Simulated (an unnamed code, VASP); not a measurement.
# MnPd in two plane-wave programs

Wanted: the spread between two codes on one cell, functional and k mesh. The cell is taken from a series of runs on this material, whose earlier steps may have relaxed, scaled, displaced or heated it; both programs get it as it stands.

Program: the unnamed code. Level of theory: plane waves, with VASP 6.6.1 beside it; PBEsol. Results are calculated unless marked as measured.

## (1) The structure

The structure is tetragonal, space group P4/mmm (No. 123). The conventional cell has a = 2.885 Å, b = 2.885 Å, c = 3.448 Å, α = 90.00°, β = 90.00°, γ = 90.00°. Mn has 8 Pd at 2.67 Å and 4 Mn at 2.89 Å nearest. Nearest to Pd lie 8 Mn at 2.67 Å and 4 Pd at 2.89 Å. Farther neighbours are not listed.

As a file:

```xyz
2
Lattice="2.8853 0.0000 0.0000 0.0000 2.8853 0.0000 0.0000 0.0000 3.4482" Properties=species:S:1:pos:R:3 pbc="T T T"
Mn    0.0000    0.0000    0.0000
Pd    1.4427    1.4427    1.7241
```

## (2) VASP: relaxation of cell and atoms, PBEsol

The relaxed volume is the usual yardstick between codes: in a stiff, nearly cubic crystal its relative difference is about their pressure difference at one cell divided by the bulk modulus.

Lines of VASP's logs that name or quote its potential files are left out.

INCAR

```
SYSTEM = MnPd
  ALGO = Normal
  EDIFF = 1E-7
  EDIFFG = -0.001
  ENCUT = 600
  GGA = PS
  IBRION = 2
  ISIF = 3
  ISMEAR = 0
  ISPIN = 2
  LASPH = .True.
  LCHARG = .False.
  LMAXMIX = 4
  LORBIT = 11
  LREAL = .False.
  LWAVE = .False.
  MAGMOM = 4.19 0.42
  NELM = 150
  NSW = 80
  PREC = Accurate
  SIGMA = 0.15
```

POSCAR

```
MnPd
1.0
    2.8853257089      0.0000000000      0.0000000000
    0.0000000000      2.8853257089      0.0000000000
    0.0000000000      0.0000000000      3.4482311646
Mn Pd
1 1
Direct
    0.0000000000      0.0000000000      0.0000000000
    0.5000000000      0.5000000000      0.5000000000
```

KPOINTS

```
k-points
0
Gamma
  10 10 8
  0 0 0
```

Potentials, in the order of the species: Mn_pv and Pd (PBE family, release 64).

The run is started by

```
> mpirun -np 1 vasp_std > vasp.out
```

Numbers of over 12 decimals in the logs are rounded to 6 here.

Log:

```text
[banner, memory and clock lines left out]
POSCAR found type information on POSCAR MnPd
 POSCAR found :  2 types and       2 ions
|                                                                             |
|                                                                             |
|     You enforced a specific xc type in the INCAR file but a different       |
|     [... a line on the potential file left out ...]
|     I HOPE YOU KNOW WHAT YOU ARE DOING!                                     |
|                                                                             |

 LDA part: xc-table for (Slater+PW92), standard interpolation
 POSCAR, INCAR and KPOINTS ok, starting setup
 FFT: planning ... GRIDC
 FFT: planning ... GRID_SOFT
 FFT: planning ... GRID
 WAVECAR not read
 entering main loop
N       E                     dE             d eps       ncg     rms          rms(c)
DAV:   1     0.193660685553E+03    0.19366E+03   -0.14039E+04  7156   0.170E+03
DAV:   2    -0.114061664101E+02   -0.20507E+03   -0.19911E+03  7334   0.407E+02
DAV:   3    -0.171860298913E+02   -0.57799E+01   -0.57196E+01  7683   0.781E+01
DAV:   4    -0.172503418604E+02   -0.64312E-01   -0.64297E-01  8025   0.788E+00
DAV:   5    -0.172517365052E+02   -0.13946E-02   -0.13946E-02  8009   0.121E+00    0.144E+01
DAV:   6    -0.173962452366E+02   -0.14451E+00   -0.28709E+01  7426   0.543E+01    0.182E+01
DAV:   7    -0.158572095971E+02    0.15390E+01   -0.16312E+01  7620   0.503E+01    0.685E+00
DAV:   8    -0.158357989748E+02    0.21411E-01   -0.74664E-01  7692   0.965E+00    0.322E+00
DAV:   9    -0.158229623869E+02    0.12837E-01   -0.10505E-01  7450   0.366E+00    0.188E+00
DAV:  10    -0.158174723163E+02    0.54901E-02   -0.18735E-02  7911   0.132E+00    0.821E-01
DAV:  11    -0.158178976290E+02   -0.42531E-03   -0.30279E-03  7525   0.496E-01    0.195E-01
DAV:  12    -0.158180166365E+02   -0.11901E-03   -0.56004E-04  7625   0.329E-01    0.505E-02
DAV:  13    -0.158180180836E+02   -0.14471E-05   -0.36337E-05  7568   0.594E-02    0.251E-02
DAV:  14    -0.158180176817E+02    0.40192E-06   -0.47863E-06  8113   0.241E-02    0.777E-03
DAV:  15    -0.158180173045E+02    0.37713E-06   -0.11414E-06  7519   0.130E-02    0.185E-03
DAV:  16    -0.158180172160E+02    0.88557E-07   -0.10585E-07  4036   0.350E-03
   1 F= -.15818017E+02 E0= -.15813026E+02  d E =-.158180E+02  mag=     4.3274
[... from here on, the cycles between the ionic steps are left out ...]
   2 F= -.15818038E+02 E0= -.15813017E+02  d E =-.212346E-04  mag=     4.3286
   3 F= -.15818062E+02 E0= -.15812945E+02  d E =-.445022E-04  mag=     4.3323
   4 F= -.15818070E+02 E0= -.15812934E+02  d E =-.784237E-05  mag=     4.3321
   5 F= -.15818070E+02 E0= -.15812930E+02  d E =-.807549E-05  mag=     4.3321
   6 F= -.15818069E+02 E0= -.15812920E+02  d E =-.690758E-05  mag=     4.3320
   7 F= -.15818070E+02 E0= -.15812926E+02  d E =-.787934E-05  mag=     4.3320
   8 F= -.15818070E+02 E0= -.15812928E+02  d E =-.813559E-05  mag=     4.3321
   9 F= -.15818070E+02 E0= -.15812929E+02  d E =-.812343E-05  mag=     4.3321
  10 F= -.15818070E+02 E0= -.15812932E+02  d E =-.136581E-06  mag=     4.3320
  11 F= -.15818070E+02 E0= -.15812937E+02  d E =-.340750E-06  mag=     4.3319
  12 F= -.15818070E+02 E0= -.15812945E+02  d E =-.474851E-06  mag=     4.3316
       N       E                     dE             d eps       ncg     rms          rms(c)
DAV:   1    -0.158180708517E+02   -0.52270E-06   -0.27520E-05  7227   0.482E-02    0.562E-03
DAV:   2    -0.158180704380E+02    0.41372E-06   -0.57390E-07  7239   0.965E-03    0.336E-03
DAV:   3    -0.158180703099E+02    0.12808E-06   -0.23936E-07  5430   0.654E-03    0.287E-03
DAV:   4    -0.158180702961E+02    0.13807E-07   -0.13639E-07  3772   0.549E-03
  13 F= -.15818070E+02 E0= -.15812947E+02  d E =-.454497E-06  mag=     4.3315
[... lines that VASP prints between these steps are left out, but for these:]
 ZBRENT: can't locate minimum, use default step
 ZBRENT: increasing intervall
 ZBRENT: bracketing found
 ZBRENT: interpolating
 ZBRENT: interpolating
 ZBRENT: interpolating
 ZBRENT: accuracy reached
 ZBRENT: increasing intervall
 ZBRENT: extrapolating
 reached required accuracy - stopping structural energy minimisation
```

OUTCAR, selected parts (step 2):

```text
 ion  position               nearest neighbor table
   1  0.000  0.000  0.000-   2 2.67   2 2.67   2 2.67   2 2.67   2 2.67   2 2.67   2 2.67   2 2.67

   2  0.500  0.500  0.500-   1 2.67   1 2.67   1 2.67   1 2.67   1 2.67   1 2.67   1 2.67   1 2.67

The overall configuration has the point symmetry D_4h.

----------------------------------------------------------------------------------------

  volume of cell :      28.7069

  direct lattice vectors                    reciprocal lattice vectors
     2.885325709  0.000000000  0.000000000     0.346581322  0.000000000  0.000000000
     0.000000000  2.885325709  0.000000000     0.000000000  0.346581322  0.000000000
     0.000000000  0.000000000  3.448231165     0.000000000  0.000000000  0.290003759

 Following reciprocal coordinates:
            Coordinates               Weight
  0.000000  0.000000  0.000000      1.000000
  0.100000  0.000000  0.000000      4.000000
  0.200000  0.000000  0.000000      4.000000
  0.300000  0.000000  0.000000      4.000000
  0.400000  0.000000  0.000000      4.000000
  0.500000  0.000000  0.000000      2.000000
  0.100000  0.100000  0.000000      4.000000
  0.200000  0.100000  0.000000      8.000000
  0.300000  0.100000  0.000000      8.000000
  0.400000  0.100000  0.000000      8.000000
  0.500000  0.100000  0.000000      4.000000
  0.200000  0.200000  0.000000      4.000000
  0.300000  0.200000  0.000000      8.000000
  0.400000  0.200000  0.000000      8.000000
[...]
1     -36.5143      1.00000
      2     -36.4560      1.00000
      3     -36.4306      1.00000
      4       4.4303      1.00000
      5       5.1370      1.00000
      6       5.5553      1.00000
      7       5.8204      1.00000
      8       6.2527      1.00000
      9       7.3822      1.00000
     10       9.9301      0.00000
     11      10.3524      0.00000
     12      10.4082      0.00000
     13      10.9228      0.00000
     14      11.3762      0.00000
     15      13.3779      0.00000
     16      20.6478      0.00000
     17      21.1411      0.00000

 k-point    15 :       0.5000    0.2000    0.0000
  band No.  band energies     occupation
      1     -36.5234      1.00000
      2     -36.4552      1.00000
      3     -36.4299      1.00000
      4       4.8851      1.00000
      5       4.9054      1.00000
      6       5.4559      1.00000
      7       5.8415      1.00000
      8       6.2234      1.00000
      9       7.9103      1.00000
     10       9.8408      0.00000
     11      10.2165      0.00000
     12      10.5053      0.00000
     13      10.9377      0.00000
     14      11.2570      0.00000
     15      12.6863      0.00000
     16      22.0258      0.00000
     17      22.2543      0.00000

 k-point    16 :       0.3000    0.3000    0.0000
  band No.  band energies     occupation
      1     -36.4885      1.00000
      2     -36.4861      1.00000
      3     -36.4299      1.00000
      4       4.1541      1.00000
      5       5.0094      1.00000
      6       5.6341      1.00000
      7       5.9074      1.00000
      8       6.3319      1.00000
      9       7.0474      1.00000
     10      10.2901      0.00000
     11      10.5052      0.00000
     12      10.5926      0.00000
     13      10.8561      0.00000
     14      11.6725      0.00000
     15      14.8880      0.00000
     16      18.1408      0.00000
     17      20.4103      0.00000

 k-point    17 :       0.4000    0.3000    0.0000
  band No.  band energies     occupation
      1     -36.5107      1.00000
      2     -36.4846      1.00000
      3     -36.4277      1.00000
      4       4.3257      1.00000
      5       4.9173      1.00000
      6       5.4017      1.00000
      7       5.6997      1.00000
      8       6.7156      1.00000
      9       8.0305      1.00000
     10      10.1103      0.00000
     11      10.7196      0.00000
     12      10.9292      0.00000
     13      11.0512      0.00000
     14      11.6008      0.00000
     15      13.4536      0.00000
     16      18.7832      0.00000
     17      21.7280      0.00000

 [... further k-points ...]

------------------------ aborting loop because EDIFF is reached ----------------------------------------

  FORCE on cell =-STRESS in cart. coord.  units (eV):
  Direction    XX          YY          ZZ          XY          YZ          ZX
  --------------------------------------------------------------------------------------
  augment   171.66842   171.66842   171.97532     0.00000     0.00000     0.00000
  -------------------------------------------------------------------------------------
  Total        0.0003902      0.0003902      0.0009523      0.0000000      0.0000000      0.0000000
  in kB        0.0217667      0.0217667      0.0531270      0.0000000      0.0000000      0.0000000
  external PRESSURE =       0.0322201 kB  Pullay stress =       0.0000000 kB

 VOLUME and BASIS-vectors are now :
 -----------------------------------------------------------------------------
  energy-cutoff  :      600.00
  volume of cell :       28.72
      direct lattice vectors                 reciprocal lattice vectors
     2.889686011 -0.000000000 -0.000000000     0.346058359  0.000000000  0.000000000
     0.000000000  2.889686011 -0.000000000     0.000000000  0.346058359  0.000000000
    -0.000000000 -0.000000000  3.439390820     0.000000000  0.000000000  0.290749162

 POSITION                                       TOTAL-FORCE (eV/Angst)
 -----------------------------------------------------------------------------------
      0.00000      0.00000      0.00000         0.000000      0.000000      0.000000
      1.44484      1.44484      1.71970        -0.000000     -0.000000      0.000000
 -----------------------------------------------------------------------------------
    total drift:                                0.000000      0.000000     -0.000000

  FREE ENERGIE OF THE ION-ELECTRON SYSTEM (eV)
  ---------------------------------------------------
  free  energy   TOTEN  =       -15.8180702961 eV

  energy  without entropy=      -15.8078240955  energy(sigma->0) =      -15.81294720

 reached required accuracy - stopping structural energy minimisation

 total charge
# of ion       s       p       d       tot
------------------------------------------
    1        0.329   6.249   4.940  11.518
    2        0.537   0.543   8.501   9.581
--------------------------------------------------
tot          0.866   6.792  13.441  21.098

 magnetization (x)
# of ion       s       p       d       tot
------------------------------------------
    1        0.018   0.022   3.787   3.826
    2       -0.032  -0.016   0.385   0.337
--------------------------------------------------
tot         -0.014   0.006   4.171   4.163

[... 7 further parts left out ...]
```

CONTCAR:

```
MnPd
   1.00000000000000
     2.8896860108542266   -0.0000000000000000   -0.0000000000000000
     0.0000000000000000    2.8896860108542266   -0.0000000000000000
    -0.0000000000000000   -0.0000000000000000    3.4393908196406322
  Mn              Pd
     1     1
Direct
     0.0000000000000000    0.0000000000000000    0.0000000000000000
     0.5000000000000000    0.5000000000000000    0.5000000000000000
```

(Part 1 of 2 ends here.)

[Lines on the potential files, build, host, timing and source positions are cut from VASP's logs without a mark.]

[Logs are printed without paths, hosts, clocks, repeated set-up lines and the standing remarks that a program may print on its own settings, such as how far it seeks lower states.]

[Hosts, paths, dates, database ids (printed as entryN), source tags and the programs' standing remarks are cut or masked in the printed files.]

[VASP runs that did not converge can be left out without a line of their own.]
